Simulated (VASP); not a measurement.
# Si31S (a cell with a defect) in VASP: single point with PBE

Aim: the single point of Si31S (a cell with a defect) with PBE.

Everything below comes from runs of VASP 6.6.1. Logs are shortened: lines on timing, memory, paths and dates and some standing lists are left out, and cuts for length are marked.

### Step 1. The cell of the first run

The cell holds a defect, 32 atoms: a = 9.474 Å, b = 9.474 Å, c = 9.474 Å, α = 109.47°, β = 109.47°, γ = 109.47°.

### Step 2. Single point, PBE, collinear spin

INCAR

```
SYSTEM = Si31S
PREC     = Accurate       ! precision mode
ENCUT    = 400            ! plane-wave cutoff, eV
EDIFF    = 1E-6           ! SCF threshold, eV
ISMEAR   = -1             ! smearing method
SIGMA    = 0.01           ! smearing width, eV
LREAL    = Auto         
LASPH    = .TRUE.         ! aspherical terms in the spheres
NELM     = 200            ! most SCF steps
ALGO     = Normal         ! electronic algorithm
ISIF     = 2              ! what is computed and relaxed
LWAVE    = .FALSE.        ! write WAVECAR
LCHARG   = .FALSE.        ! write CHGCAR
ISPIN    = 2              ! spin polarisation
MAGMOM   = 0.01 0.02 0.01 0.02 0.01 0.01 0.05 0.01 0.01 0.15 0.05 0.02 0.01 0.01 0.01 0.05 0.02 0.01 0.02 0.01 0.01 0.01 0.01 0.01 0.02 0.01 0.01 0.01 0.01 0.01 0.01 0.05 ! initial moments
LORBIT   = 11             ! projections on sites
NUPDOWN  = 2.0            ! fixed moment
GGA      = PE             ! functional
NBANDS   = 91             ! bands
GGA_COMPAT= .FALSE.
```

KPOINTS

```
Automatic mesh
0
G
  1 1 1
  0 0 0
```

POSCAR

```
Si31S
1.0
   -5.4697269702      5.4697269702      5.4697269702
    5.4697269702     -5.4697269702      5.4697269702
    5.4697269702      5.4697269702     -5.4697269702
Si S
31 1
Direct
    0.0006107768     -0.0014102551      0.2504911047
    0.0015860733      0.2508004479      0.0015973259
    0.0006927859      0.4985385308      0.7505177881
   -0.0003225077      0.7499240358      0.5006106973
    0.2501559719     -0.0016033439      0.0004847440
    0.2508020053      0.2488145635      0.7508114334
    0.2428838511      0.5031123958      0.5005923526
    0.2497304768      0.7484845493      0.2497902032
    0.5006212145     -0.0007067834      0.7514926170
    0.5006192983      0.2302346253      0.5006280442
    0.5005064141      0.5028799502      0.2425009240
    0.5006295758      0.7497822611     -0.0003461281
    0.7514255310     -0.0004712714      0.5006282997
    0.7508353765      0.2486373012      0.2507433653
    0.7502829878      0.4985623964      0.0007871490
    0.7586026149      0.7609736078      0.7586779441
    0.0007710984     -0.0006522205      0.5006886941
    0.0016823366      0.2491044615      0.2509205060
    0.0002591556      0.4990628807      0.0004542816
   -0.0005446148      0.7478404418      0.7496834858
    0.2490229271     -0.0034645384      0.2490717419
    0.2507758942      0.2489478823      0.0014896749
    0.2513399664      0.4988354442      0.7502904313
    0.2499547917      0.7527470632      0.5006390119
    0.5004610662     -0.0007732610      0.0008406282
    0.5005926708      0.2480699886      0.7521709240
    0.5006242088      0.7527553374      0.2500874773
    0.7512047951      0.0032939102      0.7511712031
    0.7521677825      0.2482452544      0.5006349408
    0.7503780067      0.4987623851      0.2515672279
    0.7499573286      0.7481152900     -0.0002517071
    0.5005527580      0.5366170983      0.5005713146
```

Potentials or basis: VASP PAW PBE potentials, release 64 (Si, S).

On the command line:

```console
cat potpaw_PBE.64/Si/POTCAR potpaw_PBE.64/S/POTCAR > POTCAR
mpirun -np 1 vasp_gam > vasp.out
```

OUTCAR:

```text
SYSTEM = Si31S
   PREC = Accurate
   ENCUT = 400
   EDIFF = 1E-6
   ISMEAR = -1
   LREAL = Auto
   LASPH = .TRUE.
   NELM = 200
   ISIF = 2
   ISPIN = 2
   LORBIT = 11
   NUPDOWN = 2.0
   GGA = PE

 ion  position               nearest neighbor table
   1  0.001  0.999  0.250-  21 2.36  17 2.37  18 2.37  31 2.37
   2  0.002  0.251  0.002-  19 2.36  28 2.36  22 2.37  18 2.37
   3  0.001  0.499  0.751-  29 2.36  19 2.37  20 2.37  23 2.37
   4  1.000  0.750  0.501-  17 2.36  24 2.36  30 2.37  20 2.37
   5  0.250  0.998  0.000-  21 2.36  25 2.37  22 2.37  20 2.37
   6  0.251  0.249  0.751-  26 2.36  17 2.37  23 2.37  22 2.37
[... 24 lines left out ...]
  31  0.750  0.748  1.000-  16 2.35  12 2.37  15 2.37   1 2.37
  32  0.501  0.537  0.501-   7 2.35  11 2.36  16 2.36  10 2.90

  LATTYP: Found a body centered cubic cell.
 ALAT       =    10.9394539404

  Lattice vectors:

 A1 = (  -5.4697269702,   5.4697269702,   5.4697269702)
 A2 = (   5.4697269702,  -5.4697269702,   5.4697269702)
 A3 = (   5.4697269702,   5.4697269702,  -5.4697269702)

Analysis of symmetry for initial positions (statically):
=====================================================================
 Subroutine PRICEL returns:
 Original cell was already a primitive cell.

 Routine SETGRP: Setting up the symmetry group for a
 body centered cubic supercell.

 Subroutine GETGRP returns: Found  1 space group operations
 (whereof  1 operations were pure point group operations)
 out of a pool of 48 trial point group operations.

The static configuration has the point symmetry C_1 .

Analysis of symmetry for dynamics (positions and initial velocities):
=====================================================================
 Subroutine PRICEL returns:
 Original cell was already a primitive cell.

 Routine SETGRP: Setting up the symmetry group for a
 body centered cubic supercell.

 Subroutine GETGRP returns: Found  1 space group operations
 (whereof  1 operations were pure point group operations)
 out of a pool of 48 trial point group operations.

The dynamic configuration has the point symmetry C_1 .

Analysis of structural, dynamic, and magnetic symmetry:
=====================================================================
 Subroutine PRICEL returns:
 Original cell was already a primitive cell.

 Routine SETGRP: Setting up the symmetry group for a
 body centered cubic supercell.

 Subroutine GETGRP returns: Found  1 space group operations
 (whereof  1 operations were pure point group operations)
 out of a pool of 48 trial point group operations.

The overall configuration has the point symmetry C_1 .

 Subroutine INISYM returns: Found  1 space group operations
 (whereof  1 operations are pure point group operations),
 and found     1 'primitive' translations

----------------------------------------------------------------------------------------

                                     Primitive cell

  volume of cell :     654.5713

  direct lattice vectors                    reciprocal lattice vectors
    -5.469726970  5.469726970  5.469726970     0.000000000  0.091412241  0.091412241
     5.469726970 -5.469726970  5.469726970     0.091412241  0.000000000  0.091412241
     5.469726970  5.469726970 -5.469726970     0.091412241  0.091412241  0.000000000

  length of vectors
     9.473845016  9.473845016  9.473845016     0.129276431  0.129276431  0.129276431

  position of ions in fractional coordinates (direct lattice)
     0.000610777  0.998589745  0.250491105
     0.001586073  0.250800448  0.001597326
     0.000692786  0.498538531  0.750517788
     0.999677492  0.749924036  0.500610697
     0.250155972  0.998396656  0.000484744
     0.250802005  0.248814563  0.750811433
[... 24 lines left out ...]
     0.749957329  0.748115290  0.999748293
     0.500552758  0.536617098  0.500571315

  ion indices of the primitive-cell ions
   primitive index   ion index
                 1           1
                 2           2
                 3           3
                 4           4
                 5           5
                 6           6
[... 24 lines left out ...]
                31          31
                32          32

----------------------------------------------------------------------------------------

 KPOINTS: Automatic mesh

Automatic generation of k-mesh.
 Grid dimensions read from file:
 generate k-points for:    1    1    1

 Generating k-lattice:

  Cartesian coordinates                     Fractional coordinates (reciprocal lattice)
     0.000000000  0.091412241  0.091412241     1.000000000  0.000000000  0.000000000
     0.091412241  0.000000000  0.091412241     0.000000000  1.000000000  0.000000000
     0.091412241  0.091412241  0.000000000     0.000000000  0.000000000  1.000000000

  Length of vectors
     0.129276431  0.129276431  0.129276431

  Shift w.r.t. Gamma in fractional coordinates (k-lattice)
     0.000000000  0.000000000  0.000000000

 Subroutine IBZKPT returns following result:
 ===========================================

 Found      1 irreducible k-points:

 Following reciprocal coordinates:
            Coordinates               Weight
  0.000000  0.000000  0.000000      1.000000
   k-points           NKPTS =      1   k-points in BZ     NKDIM =      1   number of bands    NBANDS=     91
   number of dos      NEDOS =    301   number of ions     NIONS =     32
   total plane-waves  NPLWV = 262144
   dimension x,y,z NGX =    64 NGY =   64 NGZ =   64
   dimension x,y,z NGXF=   128 NGYF=  128 NGZF=  128
   ions per type =              31   1
   NGX,Y,Z   is equivalent  to a cutoff of  11.23, 11.23, 11.23 a.u.
   NGXF,Y,Z  is equivalent  to a cutoff of  22.46, 22.46, 22.46 a.u.
 SYSTEM =  Si31S
   PREC   = accura    normal or accurate (medium, high low for compatibility)
   ISTART =      0    job   : 0-new  1-cont  2-samecut
   ICHARG =      2    charge: 1-file 2-atom 10-const
   ISPIN  =      2    spin polarized calculation?
   LNONCOLLINEAR =      F non collinear calculations
   LSORBIT =      F    spin-orbit coupling
   LASPH  =      T    aspherical Exc in radial PAW
   ENCUT  =  400.0 eV  29.40 Ry    5.42 a.u.  15.45 15.45 15.45*2*pi/ulx,y,z
   NELM   =    200;   NELMIN=  2; NELMDL= -5     # of ELM steps
   EDIFF  = 0.1E-05   stopping-criterion for ELM
   LREAL  =      T    real-space projection
   EDIFFG = 0.1E-04   stopping-criterion for IOM
   NSW    =      0    number of steps for IOM
   IBRION =     -1    ionic relax: 0-MD 1-quasi-New 2-CG
   NFREE  =      0    steps in history (QN), initial steepest desc. (CG)
   ISIF   =      2    stress and relaxation
   ISYM   =      2    0-nonsym 1-usesym 2-fastsym
   POTIM  = 0.5000    time-step for ionic-motion
   TEBEG  =    0.0;   TEEND  =   0.0 temperature during run
   PSTRESS=    0.0 pullay stress
   NELECT =     130.0000    total number of electrons
   NUPDOWN=       2.0000    fix difference up-down
   EMIN   =  10.00;   EMAX   =-10.00  energy-range for DOS
   EFERMI =   0.00;   METHOD = LEGACY
   ISMEAR =    -1;   SIGMA  =   0.01  broadening in eV -4-tet -1-fermi 0-gaus
   EFERMI_NEDOS =   21; number of points for ismear=-14 and -15
   IALGO  =     38    algorithm
   IMIX   =      4    mixing-type and parameters
     AMIX     =   0.40;   BMIX     =  1.00
     AMIX_MAG =   1.60;   BMIX_MAG =  1.00
  volume/ion in A,a.u.               =      20.46       138.04
  Fermi-wavevector in a.u.,A,eV,Ry     =   0.955147  1.804966 12.412679  0.912306
  Thomas-Fermi vector in A             =   2.083958
   LORBIT       =     11    0 simple, 1 ext, 2 COOP (PROOUT), +10 PAW based schemes
   GGA     = PE    functional components
   LHFCALC =     F    Hartree Fock is set to
   AEXX    =    0.0000 exact exchange contribution
   IVDW    =     0    specifies the selected vdW correction
   LEPSILON=     F    determine dielectric tensor
   LRPA    =     F    only Hartree local field effects (RPA)
 spin polarized calculation
  energy-cutoff  :      400.00
  volume of cell :      654.57
 maximum number of plane-waves:      5997
 NGX is ok and might be reduce to    64
   NGX = 31   NGY = 31   NGZ = 31

 number of electron     129.9999990 magnetization       2.0000165

 Free energy of the ion-electron system (eV)
  ---------------------------------------------------
  ext. energy  EPLUGINS =         0.00000000
  ---------------------------------------------------
  free energy    TOTEN  =      -167.04175510 eV

  energy without entropy =     -167.04175347  energy(sigma->0) =     -167.04175428

 E-fermi :   5.6725     XC(G=0):  -9.3142

 val. band max:        6.0582163275   @ k =   0.0000   0.0000   0.0000
 cond. band min:       5.8446507433   @ k =   0.0000   0.0000   0.0000
 fundamental gap:     -0.2135655842
 Fermi energy:         6.1783960531

 spin component 1

 k-point     1 :       0.0000    0.0000    0.0000
  band No.  band energies     occupation
      1      -8.6836      1.00000
      2      -6.0285      1.00000
      3      -4.4568      1.00000
      4      -4.4558      1.00000
      5      -4.2875      1.00000
      6      -4.2088      1.00000
[... 69 lines left out ...]
     76       7.9896      0.00000
     77       7.9907      0.00000
 Fermi energy:         5.6725245487

 spin component 2

 k-point     1 :       0.0000    0.0000    0.0000
  band No.  band energies     occupation
      1      -8.5997      1.00000
      2      -5.9777      1.00000
      3      -4.3728      1.00000
      4      -4.3715      1.00000
      5      -4.1902      1.00000
      6      -4.1673      1.00000
[... 69 lines left out ...]
     76       8.0565      0.00000
     77       8.0576      0.00000
 [bands above 77 left out]

------------------------ aborting loop because EDIFF is reached ----------------------------------------

  FORCE on cell =-STRESS in cart. coord.  units (eV):
  Direction    XX          YY          ZZ          XY          YZ          ZX
  --------------------------------------------------------------------------------------
  -------------------------------------------------------------------------------------
  Total        2.3100666      2.3286684      2.2962292     -0.9044488     -0.8998812      0.8993251
  in kB        5.6542909      5.6998220      5.6204214     -2.2137961     -2.2026161      2.2012550
  external PRESSURE =       5.6581781 kB  Pullay stress =       0.0000000 kB

 VOLUME and BASIS-vectors are now :
 -----------------------------------------------------------------------------
  energy-cutoff  :      400.00
  volume of cell :      654.57
      direct lattice vectors                 reciprocal lattice vectors
    -5.469726970  5.469726970  5.469726970     0.000000000  0.091412241  0.091412241
     5.469726970 -5.469726970  5.469726970     0.091412241  0.000000000  0.091412241
     5.469726970  5.469726970 -5.469726970     0.091412241  0.091412241  0.000000000

 POSITION                                       TOTAL-FORCE (eV/Angst)
 -----------------------------------------------------------------------------------
      6.82879     -4.08855      4.09524        -0.158609     -0.126732      0.160976
      1.37187     -1.35440      1.37175        -0.131974      0.104611     -0.132960
      6.82821      1.38205     -1.37447        -0.158698     -0.167339      0.127029
      1.37212      4.10429      6.83164        -0.128150      0.132883     -0.120186
      4.09532     -4.09002      6.82659         0.160343     -0.128029     -0.159389
      4.09586      4.11760     -1.37397         0.125862      0.160152      0.159003
[... 24 lines left out ...]
      5.45827      5.47843      2.72570        -0.093172      0.094005     -0.020254
      2.93525      2.54073      2.93505        -0.058072      0.061419     -0.060473
 -----------------------------------------------------------------------------------
    total drift:                               -0.005552      0.009817     -0.005596

  FREE ENERGIE OF THE ION-ELECTRON SYSTEM (eV)
  ---------------------------------------------------
  free  energy   TOTEN  =      -167.0417550962 eV

  energy  without entropy=     -167.0417534707  energy(sigma->0) =     -167.04175428

 total charge

# of ion       s       p       d       tot
------------------------------------------
    1        0.737   0.938   0.000   1.675
    2        0.745   0.944   0.000   1.688
    3        0.737   0.938   0.000   1.675
    4        0.745   0.944   0.000   1.689
    5        0.737   0.938   0.000   1.675
    6        0.737   0.938   0.000   1.675
[... 24 lines left out ...]
   31        0.733   0.943   0.000   1.676
   32        1.347   2.350   0.000   3.697
--------------------------------------------------
tot         24.296  31.340   0.000  55.636

 magnetization (x)

# of ion       s       p       d       tot
------------------------------------------
    1        0.002   0.000   0.000   0.002
    2        0.010   0.007   0.000   0.017
    3        0.002   0.000   0.000   0.002
    4        0.010   0.006   0.000   0.017
    5        0.002   0.000   0.000   0.002
    6        0.002   0.000   0.000   0.002
[... 24 lines left out ...]
   31       -0.001   0.003   0.000   0.002
   32        0.039  -0.007   0.000   0.033
--------------------------------------------------
tot          0.164   0.313   0.000   0.477
```

It took 2.1 min on 1 thread of Intel Xeon Platinum 8559C (Emerald Rapids), shared host; peak memory 0.72 GiB.

What came out:

| Property | Result |
| --- | --- |
| Free energy | -167.0418 eV |
| Pressure | 0.6 GPa |
| Largest force | 0.364 eV/Å |
| Net moment | 2.00 μB per cell |
| Site moments | Si +0.00, +0.02, +0.04, +0.01, +0.14 (each value once); S +0.03 μB |
| Valence electrons inside the program's atomic spheres | Si 1.68, 1.69, 1.63, 1.66 (each value once); S 3.70 |

Forces on the atoms (eV/Å):
```
Si  -0.159 -0.127  0.161
Si  -0.132  0.105 -0.133
Si  -0.159 -0.167  0.127
Si  -0.128  0.133 -0.120
Si   0.160 -0.128 -0.159
Si   0.126  0.160  0.159
Si   0.173 -0.173 -0.203
Si   0.028  0.133  0.027
Si  -0.128 -0.031  0.027
Si  -0.093  0.092 -0.095
Si  -0.189 -0.168  0.171
Si  -0.104  0.130 -0.130
Si   0.025 -0.025 -0.141
Si   0.168  0.159  0.127
Si   0.125 -0.160 -0.159
Si   0.166  0.191  0.170
Si   0.190 -0.193  0.024
Si  -0.022  0.096 -0.096
Si   0.189 -0.014  0.191
Si  -0.012  0.102 -0.089
Si  -0.097 -0.333 -0.096
Si  -0.095  0.093 -0.016
Si  -0.097  0.024 -0.095
Si  -0.034  0.033  0.145
Si   0.013 -0.188  0.192
Si   0.333  0.098 -0.097
Si   0.132  0.028 -0.029
Si  -0.027 -0.135 -0.030
Si  -0.100  0.099  0.335
Si  -0.103  0.011 -0.088
Si  -0.093  0.094 -0.020
S   -0.058  0.061 -0.060
```

Caveat: the k points lie up to 0.81 Å⁻¹ apart; the moment is held away from its start; the total moment is fixed, so each spin has its own Fermi level.
